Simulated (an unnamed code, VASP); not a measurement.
# Na2Te: VASP beside the unnamed code

One calculation is typed for both programs; each brings its own data sets. How far apart do they land? The cell is taken from a series of runs on this material, whose earlier steps may have relaxed, scaled, displaced or heated it; both programs get it as it stands.

Calculated with the unnamed code; plane waves, with VASP 6.6.1 beside it; PBE.

## Step 1: Starting point

The structure is cubic, space group Fm-3m (No. 225). The conventional cell has a = 7.314 Å, b = 7.314 Å, c = 7.314 Å, α = 90.00°, β = 90.00°, γ = 90.00°. Nearest to Na lie 4 Te at 3.17 Å. Nearest to Te lie 8 Na at 3.17 Å. Farther neighbours and most contacts between anions are not listed.

## Step 2: VASP: relaxation of cell and atoms, PBE

The relaxed volume is the usual yardstick between codes: in a stiff, nearly cubic crystal its relative difference is about their pressure difference at one cell divided by the bulk modulus.

Lines of VASP's logs that name or quote its potential files are left out.

The input, INCAR:

```
SYSTEM = Na2Te
ALGO = Normal
EDIFF = 1E-7
EDIFFG = -0.005
ENCUT = 600
GGA = PE
IBRION = 2
ISIF = 3
ISMEAR = 0
LASPH = .True.
LCHARG = .False.
LREAL = .False.
LWAVE = .False.
NELM = 80
NSW = 80
PREC = Accurate
SIGMA = 0.02
```

The input, POSCAR:

```
Na2Te
1.0
    0.0000000000      3.6570000000      3.6570000000
    3.6570000000      0.0000000000      3.6570000000
    3.6570000000      3.6570000000      0.0000000000
Na Te
2 1
Direct
    0.2500000000      0.2500000000      0.2500000000
    0.7500000000      0.7500000000      0.7500000000
    0.0000000000      0.0000000000      0.0000000000
```

The input, KPOINTS:

```
k-points
0
Gamma
  6 6 6
  0 0 0
```

Potentials, in the order of the species: Na_pv and Te (PBE family, release 64).

The run is started by

```bash
> mpirun -np 1 vasp_std > vasp.out
```

Numbers of over 12 decimals in the logs are rounded to 6 here.

Log:

```text
[banner, memory and clock lines left out]
POSCAR found type information on POSCAR NaTe
 POSCAR found :  2 types and       3 ions
 LDA part: xc-table for (Slater+PW92), standard interpolation
 POSCAR, INCAR and KPOINTS ok, starting setup
 FFT: planning ... GRIDC
 FFT: planning ... GRID_SOFT
 FFT: planning ... GRID
 WAVECAR not read
 entering main loop
N       E                     dE             d eps       ncg     rms          rms(c)
DAV:   1     0.137550909353E+03    0.13755E+03   -0.10492E+04   448   0.147E+03
DAV:   2     0.697248666329E+00   -0.13685E+03   -0.13457E+03   460   0.342E+02
DAV:   3    -0.873130218720E+01   -0.94286E+01   -0.94079E+01   580   0.971E+01
DAV:   4    -0.890622767270E+01   -0.17493E+00   -0.17486E+00   490   0.136E+01
DAV:   5    -0.891166341410E+01   -0.54357E-02   -0.54356E-02   614   0.253E+00    0.255E+00
DAV:   6    -0.861071673054E+01    0.30095E+00   -0.47632E-01   462   0.327E+00    0.159E+00
DAV:   7    -0.856689590558E+01    0.43821E-01   -0.26631E-01   502   0.219E+00    0.973E-01
DAV:   8    -0.857728600311E+01   -0.10390E-01   -0.17831E-02   460   0.111E+00    0.254E-01
DAV:   9    -0.857702189544E+01    0.26411E-03   -0.66470E-04   556   0.288E-01    0.111E-01
DAV:  10    -0.857758366561E+01   -0.56177E-03   -0.11189E-03   460   0.234E-01    0.389E-02
DAV:  11    -0.857759953403E+01   -0.15868E-04   -0.11641E-04   484   0.993E-02    0.113E-02
DAV:  12    -0.857760953312E+01   -0.99991E-05   -0.18154E-05   466   0.252E-02    0.443E-03
DAV:  13    -0.857761053321E+01   -0.10001E-05   -0.10385E-06   538   0.602E-03    0.227E-03
DAV:  14    -0.857761054028E+01   -0.70722E-08   -0.36466E-07   510   0.225E-03
   1 F= -.85776105E+01 E0= -.85776105E+01  d E =-.857761E+01
       N       E                     dE             d eps       ncg     rms          rms(c)
DAV:   1    -0.858060866354E+01   -0.29981E-02   -0.71057E-02   556   0.462E+00    0.326E-01
DAV:   2    -0.857862560940E+01    0.19831E-02   -0.26004E-03   538   0.757E-01    0.164E-01
DAV:   3    -0.857802623880E+01    0.59937E-03   -0.13114E-03   532   0.481E-01    0.390E-02
DAV:   4    -0.857799817973E+01    0.28059E-04   -0.29220E-05   448   0.771E-02    0.299E-02
DAV:   5    -0.857798514860E+01    0.13031E-04   -0.52705E-06   502   0.293E-02    0.377E-03
DAV:   6    -0.857798481154E+01    0.33707E-06   -0.56024E-07   514   0.106E-02    0.151E-03
DAV:   7    -0.857798477911E+01    0.32424E-07   -0.49981E-08   338   0.245E-03
   2 F= -.85779848E+01 E0= -.85779848E+01  d E =-.374239E-03
       N       E                     dE             d eps       ncg     rms          rms(c)
DAV:   1    -0.857978317192E+01   -0.17984E-02   -0.46564E-02   556   0.374E+00    0.264E-01
DAV:   2    -0.857848353347E+01    0.12996E-02   -0.17072E-03   544   0.612E-01    0.133E-01
DAV:   3    -0.857809115792E+01    0.39238E-03   -0.85941E-04   532   0.389E-01    0.316E-02
DAV:   4    -0.857807237214E+01    0.18786E-04   -0.19194E-05   460   0.624E-02    0.241E-02
DAV:   5    -0.857806376153E+01    0.86106E-05   -0.34149E-06   502   0.235E-02    0.312E-03
DAV:   6    -0.857806353083E+01    0.23071E-06   -0.36743E-07   500   0.853E-03    0.119E-03
DAV:   7    -0.857806350723E+01    0.23596E-07   -0.34150E-08   338   0.199E-03
   3 F= -.85780635E+01 E0= -.85780635E+01  d E =-.452967E-03
[... lines that VASP prints between these steps are left out, but for these:]
 reached required accuracy - stopping structural energy minimisation
```

Hardware: 1 MPI rank of an x86-64 processor (model not recorded), shared host.

Parts of OUTCAR (step 2):

```text
 ion  position               nearest neighbor table
   1  0.250  0.250  0.250-   3 3.17   3 3.17   3 3.17   3 3.17
   2  0.750  0.750  0.750-   3 3.17   3 3.17   3 3.17   3 3.17
   3  0.000  0.000  0.000-   2 3.17   2 3.17   2 3.17   1 3.17   2 3.17   1 3.17   1 3.17   1 3.17

----------------------------------------------------------------------------------------

  volume of cell :      97.8149

  direct lattice vectors                    reciprocal lattice vectors
     0.000000000  3.657000000  3.657000000    -0.136724091  0.136724091  0.136724091
     3.657000000  0.000000000  3.657000000     0.136724091 -0.136724091  0.136724091
     3.657000000  3.657000000  0.000000000     0.136724091  0.136724091 -0.136724091

 Following reciprocal coordinates:
            Coordinates               Weight
  0.000000  0.000000  0.000000      1.000000
  0.166667  0.000000  0.000000      8.000000
  0.333333  0.000000  0.000000      8.000000
  0.500000  0.000000  0.000000      4.000000
  0.166667  0.166667  0.000000      6.000000
  0.333333  0.166667  0.000000     24.000000
  0.500000  0.166667  0.000000     24.000000
 -0.333333  0.166667  0.000000     24.000000
 -0.166667  0.166667  0.000000     12.000000
  0.333333  0.333333  0.000000      6.000000
  0.500000  0.333333  0.000000     24.000000
 -0.333333  0.333333  0.000000     12.000000
  0.500000  0.500000  0.000000      3.000000
  0.500000  0.333333  0.166667     24.000000
 -0.333333  0.333333  0.166667     24.000000
 -0.333333  0.500000  0.166667     12.000000
   k-points           NKPTS =     16   k-points in BZ     NKDIM =     16   number of bands    NBANDS=     14
   number of dos      NEDOS =    301   number of ions     NIONS =      3
   total plane-waves  NPLWV =  74088
   dimension x,y,z NGX =    42 NGY =   42 NGZ =   42
   dimension x,y,z NGXF=    84 NGYF=   84 NGZF=   84
   ions per type =               2   1
[...]
2     -22.3615      2.00000
      3     -22.3615      2.00000
      4     -22.3535      2.00000
      5     -22.3525      2.00000
      6     -22.3525      2.00000
      7      -8.3158      2.00000
      8      -0.7952      2.00000
      9       0.5120      2.00000
     10       0.5120      2.00000
     11       4.0305      0.00000
     12       6.2929      0.00000
     13       6.2929      0.00000
     14       6.3753      0.00000

 k-point     4 :       0.5000    0.0000    0.0000
  band No.  band energies     occupation
      1     -22.3591      2.00000
      2     -22.3576      2.00000
      3     -22.3574      2.00000
      4     -22.3574      2.00000
      5     -22.3567      2.00000
      6     -22.3567      2.00000
      7      -8.2587      2.00000
      8      -1.1074      2.00000
      9       0.4676      2.00000
     10       0.4676      2.00000
     11       4.0811      0.00000
     12       6.1043      0.00000
     13       6.1043      0.00000
     14       6.6414      0.00000

 k-point     5 :       0.1667    0.1667    0.0000
  band No.  band energies     occupation
      1     -22.3666      2.00000
      2     -22.3666      2.00000
      3     -22.3602      2.00000
      4     -22.3542      2.00000
      5     -22.3473      2.00000
      6     -22.3473      2.00000
      7      -8.4073      2.00000
      8       0.0006      2.00000
      9       0.4924      2.00000
     10       0.4924      2.00000
     11       3.6612      0.00000
     12       5.7664      0.00000
     13       6.6854      0.00000
     14       6.7974      0.00000

 k-point     6 :       0.3333    0.1667    0.0000
  band No.  band energies     occupation
      1     -22.3663      2.00000
      2     -22.3661      2.00000
      3     -22.3601      2.00000
      4     -22.3551      2.00000
      5     -22.3483      2.00000
      6     -22.3481      2.00000
      7      -8.3173      2.00000
      8      -0.5852      2.00000
      9       0.3308      2.00000
     10       0.3722      2.00000
     11       4.3336      0.00000
     12       5.6733      0.00000
     13       5.9847      0.00000
     14       6.9126      0.00000

------------------------ aborting loop because EDIFF is reached ----------------------------------------

  FORCE on cell =-STRESS in cart. coord.  units (eV):
  Direction    XX          YY          ZZ          XY          YZ          ZX
  --------------------------------------------------------------------------------------
  augment    57.88117    57.88117    57.88117     0.00005     0.00005     0.00005
  -------------------------------------------------------------------------------------
  Total       -0.0048737     -0.0048737     -0.0048737      0.0000000      0.0000000      0.0000000
  in kB       -0.0791000     -0.0791000     -0.0791000      0.0000000      0.0000000      0.0000000
  external PRESSURE =      -0.0791000 kB  Pullay stress =       0.0000000 kB

 VOLUME and BASIS-vectors are now :
 -----------------------------------------------------------------------------
  energy-cutoff  :      600.00
  volume of cell :       98.72
      direct lattice vectors                 reciprocal lattice vectors
    -0.000000000  3.668212585  3.668212585    -0.136306168  0.136306168  0.136306168
     3.668212585 -0.000000000  3.668212585     0.136306168 -0.136306168  0.136306168
     3.668212585  3.668212585  0.000000000     0.136306168  0.136306168 -0.136306168

 POSITION                                       TOTAL-FORCE (eV/Angst)
 -----------------------------------------------------------------------------------
      1.83411      1.83411      1.83411        -0.000000     -0.000000      0.000000
      5.50232      5.50232      5.50232         0.000000      0.000000     -0.000000
      0.00000      0.00000      0.00000         0.000000     -0.000000     -0.000000
 -----------------------------------------------------------------------------------
    total drift:                               -0.000000     -0.000000      0.000000

  FREE ENERGIE OF THE ION-ELECTRON SYSTEM (eV)
  ---------------------------------------------------
  free  energy   TOTEN  =        -8.5780635072 eV

  energy  without entropy=       -8.5780635072  energy(sigma->0) =       -8.57806351

 reached required accuracy - stopping structural energy minimisation

[... 10 further parts left out ...]
```

CONTCAR:

```
Na2Te
   1.00000000000000
    -0.0000000000000000    3.6682125848033080    3.6682125848033080
     3.6682125848033080   -0.0000000000000000    3.6682125848033080
     3.6682125848033080    3.6682125848033080    0.0000000000000000
  Na              Te
     2     1
Direct
     0.2500000000000000    0.2500000000000000    0.2500000000000000
     0.7500000000000000    0.7500000000000000    0.7500000000000000
     0.0000000000000000    0.0000000000000000    0.0000000000000000
```

## Step 3: unnamed code: relaxation of cell and atoms, PBE

The unnamed code runs on its default PAW (the set named soft_2) files.

The same cell, functional, mesh and smearing now go to the unnamed code, which takes its cutoff from its data sets.

The input, input.yaml:

```yaml
crystal:
  lattice:
    - [0.0, 3.657, 3.657]
    - [3.657, 0.0, 3.657]
    - [3.657, 3.657, 0.0]
  atoms:
    - { symbol: Na, position: [0.25, 0.25, 0.25] }
    - { symbol: Na, position: [0.75, 0.75, 0.75] }
    - { symbol: Te, position: [0.0, 0.0, 0.0] }
kpoints:
  mp_grid: { grid: [6, 6, 6] }
hamiltonian:
  xc: pbe
scf:
  occupations: { method: gaussian, width: 0.02 }
output:
  forces: true
  stress: true
  eigenvalues: true
relax:
  adjacent_minimum: "off"
  f_tol: 0.005
  max_steps: 60
  cell: { stress_tol: 0.03 }
```

The run is started by

```bash
> dft run input.yaml --threads 4 --pin off --max-ram 8192MiB --backend cpu --events-out ev --progress --plain --runs-dir out
```

Log:

```text
Engine: dft, aarch64-unknown-linux-gnu
Pseudopotentials: kind: paw
Pseudopotential: Na, paw, valence charge 9, recommended cutoff 420 eV (normal), Na.paw
Pseudopotential: Te, paw, valence charge 16, recommended cutoff 420 eV (normal), Te.paw
Functional definition: PBE
  parameter kappa = 0.804
  parameter beta = 0.066725
  exchange = pbe_x(kappa = kappa, mu = beta*pi^2/3)
  correlation = pbe_c(beta = beta)
Crystal: 3 atoms, lattice volume = 97.815 Å³
Basis set: ecut = 420 eV, 1917 PW (Γ), exchange–correlation on 72×72×72 points (8 copies of the dense FFT grid, shifted against one another)
Bands: 21, of which v1, the nominal top of the filled ones, is band 17 counted from 1 (16 counted from 0)
Symmetry: 48 space group operations
Space group: Fm-3m (ITA 225), of the structure as read, at distance tolerance 4.6e-5 Å
k-points: 16 of 216
Non-local potential: Na, projectors of the file, l = 0: 3, l = 1: 2, l = 2: 1
Non-local potential: Te, projectors of the file, l = 0: 2, l = 1: 2, l = 2: 2, l = 3: 2
PAW form: soft (Blöchl's): semilocal exchange-correlation on the pseudo side does not see the compensation charge
PAW one-centre angular grid: Na, 110 points (default); XC on 64 Gauss nodes
PAW one-centre angular grid: Te, 590 points (default); XC on 64 Gauss nodes
Initial density: superposition of atomic densities (neutral atoms: chi_scale 0, normalization atom), corrected by the library's trained network
Initial wavefunctions: pseudopotential atomic-orbital guess
Functional: x = pbe(κ = 0.804, μ = 0.219515), c = pbe(β = 0.066725)
SCF iter   1: F=—  HF=-9955.610522 eV  |F-HF|=—  |Δ(HF+E_count)|=         —  Δρ=6.57e-4  dr2=9.64e-4  ethr=1.77e-3  ⟨swp⟩=6.2  Hψ=1586  notcnv=0
preconditioner: auto → none  [insulator: Δε(μ)=2.037 eV  Ē_g=8.065 eV  σ=0.020 eV  W_gap=1.00  n_scr=14 (ndim 8)  ℏωp=10.6 eV  f_vac=0.164  D(μ)=0.00/eV (n_scr^D=0)  ε∞_Penn≈2.7]
SCF iter   2: F=—  HF=-9955.608891 eV  |F-HF|=—  |Δ(HF+E_count)|=   1.63e-3  Δρ=2.67e-4  dr2=8.35e-5  ethr=2.83e-6  ⟨swp⟩=2.6  Hψ=812  notcnv=0
SCF iter   3: F=—  HF=-9955.608967 eV  |F-HF|=—  |Δ(HF+E_count)|=   7.57e-5  Δρ=9.01e-5  dr2=9.32e-6  ethr=2.46e-7  ⟨swp⟩=2.0  Hψ=578  notcnv=0
SCF iter   4: F=—  HF=-9955.608970 eV  |F-HF|=—  |Δ(HF+E_count)|=   3.04e-6  Δρ=3.76e-5  dr2=1.67e-6  ethr=2.74e-8  ⟨swp⟩=2.0  Hψ=573  notcnv=0
iter 5 did not close the SCF: its close was put off for the readings that it lacked (scf_convergence_deferred on its scf_iter line)
SCF iter   5: F=-9955.608973 eV  HF=-9955.608973 eV  |F-HF|=4.69e-8  |Δ(HF+E_count)|=   3.35e-6  Δρ=8.06e-6  dr2=9.65e-8  ethr=4.92e-9  ⟨swp⟩=2.0  Hψ=400  notcnv=0
SCF iter   6: F=-9955.608973 eV  HF=-9955.608973 eV  |F-HF|=4.24e-9  |Δ(HF+E_count)|=   9.73e-8  Δρ=1.42e-6  dr2=2.45e-9  ethr=2.84e-10  ⟨swp⟩=2.8  Hψ=1275  notcnv=0
SCF 1 converged in 6 iterations: F = -9955.608973 eV  dr2 = 2.45e-9
  greatest PAW one-centre occupation: 0.999 electrons in one spin orbital (limit 2), on the Na atom at site 1 (counted from 0), in its partial waves of l = 0
relax step   1: F+E_penalty+E_count = -9955.60897315 eV  Δ(F+E_penalty+E_count) = +0.000e0 eV  max|allowed force component| = 6.553e-18 eV/Å  Δτ_max = 0.0000 Å  P = +0.141 GPa  Ω = 97.815 Å³  (6 SCF iters, dr2 threshold 1.00e-7 eV, accepted)
[...]
relax step   2: F+E_penalty+E_count = -9955.60920185 eV  Δ(F+E_penalty+E_count) = -2.287e-4 eV  max|allowed force component| = 3.142e-17 eV/Å  Δτ_max = 0.0000 Å  P = +0.063 GPa  Ω = 98.209 Å³  energy of the carried Pulay correction = -2.225e-5 eV  (4 SCF iters, dr2 threshold 4.99e-8 eV, accepted)
[...]
relax step   3: F+E_penalty+E_count = -9955.60924688 eV  Δ(F+E_penalty+E_count) = -4.503e-5 eV  max|allowed force component| = 2.544e-17 eV/Å  Δτ_max = 0.0000 Å  P = +0.001 GPa  Ω = 98.527 Å³  energy of the carried Pulay correction = -4.010e-5 eV  (5 SCF iters, dr2 threshold 9.85e-9 eV, accepted)
[...]
relax step   4: F+E_penalty+E_count = -9955.60929514 eV  Δ(F+E_penalty+E_count) = -4.827e-5 eV  max|allowed force component| = 4.086e-17 eV/Å  Δτ_max = 0.0000 Å  P = +0.000 GPa  Ω = 98.527 Å³  stress off target by 1.62e-4 GPa  SCF on the basis re-selected at this cell (its energy is not comparable with the rows above)  (7 SCF iters)
basis re-selected at this cell: Δ(F+E_penalty+E_count) = -4.827e-5 eV, ΔP = -0.001 GPa vs the last step (what re-selecting the basis moved, of the pressure what is left beyond the Pulay correction that the steps carried, after the strain that the cell walked since its last selection, with what the two solves' SCF thresholds leave and, on support functions, any second-order correction that the steps lacked; it is no m [...]
SCF converged after 7 iterations
Free energy (F): -9955.609295 eV
Harris-Foulkes:  -9955.609295 eV  (|F-HF|=1.09e-11)
Internal energy: -9955.609295 eV  (E = F + TS)
E sigma→0 (E₀):  -9955.609295 eV
Fermi energy:    3.706687 eV
--- Per-component energies (eV) ---
  E_band       = -757.419103
  E_kinetic    = 422.568036
  E_local      = -4360.625359  (includes V_loc(G=0)·N_el)
  E_nonlocal   = -79.443784
  E_hartree    = 1963.077732
  E_xc         = -202.816908
  E_vxc        = -205.102554  (∫ρ·V_xc dr)
  E_paw        = -5189.400636  (= ΣΔE_a)
  E_vpaw       = -460.970783  (= ΣTr[D̂ρ^β])
  E_aug_tail   = -0.000259  (compensation charges beyond the density's cutoff)
  E_ewald      = -2508.968118
  E_smearing   = -0.000000  (= −TS)
  E_closure    = 0.000000  (closes the sum)
  Σ components = -9955.609295   (vs F -9955.609295, Δ=0.00e0)
--- Forces (eV/Å), atoms counted from 1 ---
  atom   1  Na     0.00000000     0.00000000     0.00000000
  atom   2  Na    -0.00000000    -0.00000000    -0.00000000
  atom   3  Te     0.00000000     0.00000000     0.00000000
  max |Σ_I F_I| component: 9.25e-18 eV/Å
--- Stress (GPa, compression-positive) ---
        0.000162      -0.000000      -0.000000
       -0.000000       0.000162      -0.000000
       -0.000000       0.000000       0.000162
  P = ⅓ Tr σ = 0.0002 GPa (0.002 kbar)
--- Band table (eV; the first three rows and the last of 16) ---
  k-point 0: bands = [... 13 lower, -6.4504, 2.6914, 2.6914, 2.6914, 4.7217, 8.3908, 8.3908, 8.3908]
  k-point 1: bands = [... 13 lower, -6.3987, 2.0426, 2.6401, 2.6401, 5.4462, 8.1816, 8.5511, 8.5511]
  k-point 2: bands = [... 13 lower, -6.2906, 1.2377, 2.5448, 2.5448, 6.0727, 8.3388, 8.3388, 8.4193]
  k-point 15: bands = [... 13 lower, -6.1628, 1.2695, 1.7787, 2.0160, 6.4328, 7.5486, 8.9661, 9.2146]
--- Relaxed structure (3 steps of the walk, 3 accepted, 1 SCFs on fresh bases) ---
  F+E_penalty+E_count = -9955.60929514 eV   max|allowed force component| = 4.086e-17 eV/Å   (the final SCF, on the basis selected at the relaxed cell)
  cell:  # Å, volume = 98.5267 Å³
    - [0, 3.665850, 3.665850]
    - [3.665850, 0, 3.665850]
    - [3.665850, 3.665850, 0]
  atoms:
    - { symbol: Na, position: [0.25, 0.25, 0.25] }
    - { symbol: Na, position: [0.750000, 0.750000, 0.750000] }
    - { symbol: Te, position: [0, 0, 0] }
```

The job ended after 2.7 s (4 threads of Arm Neoverse V1, shared host; peak memory 0.38 GiB).

The column dr2 measures how far the density is from self-consistency, as an energy; F and HF (Harris–Foulkes) agree once it is small.

## Step 4: Side by side

Known differences besides the potentials themselves: the data sets hold 34 valence electrons in the unnamed code (on its default PAW (the set named soft_2) files) and 20 in VASP; the cutoff is 420 eV in the unnamed code and 600 eV in VASP; the unnamed code adds a Pulay correction to the stress that steers its cell, VASP none. Total energies have different zeros and are not compared.

Both answers:

```tsv
quantity	unnamed code	VASP	difference
volume (Å³)	98.53	98.72	-0.19 %
edge a after relaxation, in the typed setting (Å)	5.184	5.188	-0.06 %
```

## Step 5: What came out

| Property | Result |
| --- | --- |
| difference in volume (relaxation of cell and atoms, PBE) | -0.19 % |

The difference in volume is -0.19 % (relaxation of cell and atoms, PBE), within the 1.2 % picked in this series as the mark of a large difference, as far as the stopping tolerances let one tell. The data sets hold unlike numbers of valence electrons (34 in the unnamed code and 20 in VASP), so part of the differences may come from the potentials. Such differences can come from data sets, numerical settings and the points named under the comparisons, not from the functional's error against experiment.

[Lines on the potential files, build, host, timing and source positions are cut from VASP's logs without a mark.]

[Logs are printed without paths, hosts, clocks, repeated set-up lines and the standing remarks that a program may print on its own settings, such as how far it seeks lower states.]

[Hosts, paths, dates, database ids (printed as entryN), source tags and the programs' standing remarks are cut or masked in the printed files.]

[VASP runs that did not converge can be left out without a line of their own.]
